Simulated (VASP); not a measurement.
A run of VASP 6.6.1 is set up as follows.

INCAR

```
SYSTEM = Pb4Cl2O2F
  PREC = Accurate
  ENCUT = 520
  EDIFF = 1E-7
  ISMEAR = 0
  SIGMA = 0.1
  LREAL = .False.
  LASPH = .True.
  NELM = 80
  ALGO = Fast
  ISIF = 2
  LWAVE = .False.
  LCHARG = .False.
  GGA = PS
  NBANDS = 54
```

The input KPOINTS:

```
regular mesh
0
Gamma
  3 3 3
  0 0 0
```

The input POSCAR:

```
Pb4Cl2O2F
1.0
   -5.7242613200      0.0000000000      0.0000000000
    0.0000000000     -2.8621306600      6.2745769100
    0.0000000000      2.8621306600      6.2745769100
Pb O F Cl
4 2 1 2
Direct
    0.8141588477      0.8785292992      0.3789717424
    0.2540259640      0.4149506555      0.9148300006
    0.7453038500      0.5839758703      0.0838082784
    0.1851688700      0.1198053689      0.6202545692
   -0.0003490407      0.2509675659      0.2478192121
   -0.0003352398      0.7470220520      0.7517545404
    0.4996494465      0.9966609457      0.5021146905
    0.7538057330      0.2589533304      0.7587771225
    0.2455123764      0.7400074571      0.2398300823
```

Potentials or basis: VASP PAW PBE potentials, release 64 (Pb_d, O, F, Cl).

Run with:

```sh
$ cat potpaw_PBE.64/Pb_d/POTCAR potpaw_PBE.64/O/POTCAR potpaw_PBE.64/F/POTCAR potpaw_PBE.64/Cl/POTCAR > POTCAR
$ mpirun -np 1 vasp_std > vasp.out
```

Question: Estimate the band gap on the k mesh.

Answer: None (metal or under the smearing width).

Question: What does it give for the largest force?

Answer: 0.030 eV/Å.

Question: What does it give for the pressure?

Answer: -1.2 GPa.

Stress tensor (GPa, compression positive):
```
-1.53  0.00  0.34
 0.00 -0.72  0.00
 0.34  0.00 -1.34
```

Caveat: the k mesh is coarse (spacing up to 0.40 Å⁻¹), so the values aren't converged; the PAW data sets were made with another functional, which shifts forces and pressure a little; an odd number of electrons without spin polarisation forces a metal; a magnetic or distorted state may lie lower. The run has no spin-orbit coupling, so splittings on Pb are missing.

Cost: the PBEsol single point behind this (9 atoms in its input) took 3.1 min of wall time on one MPI rank of AMD EPYC 9R45 (Zen 5). The host was shared with other jobs.
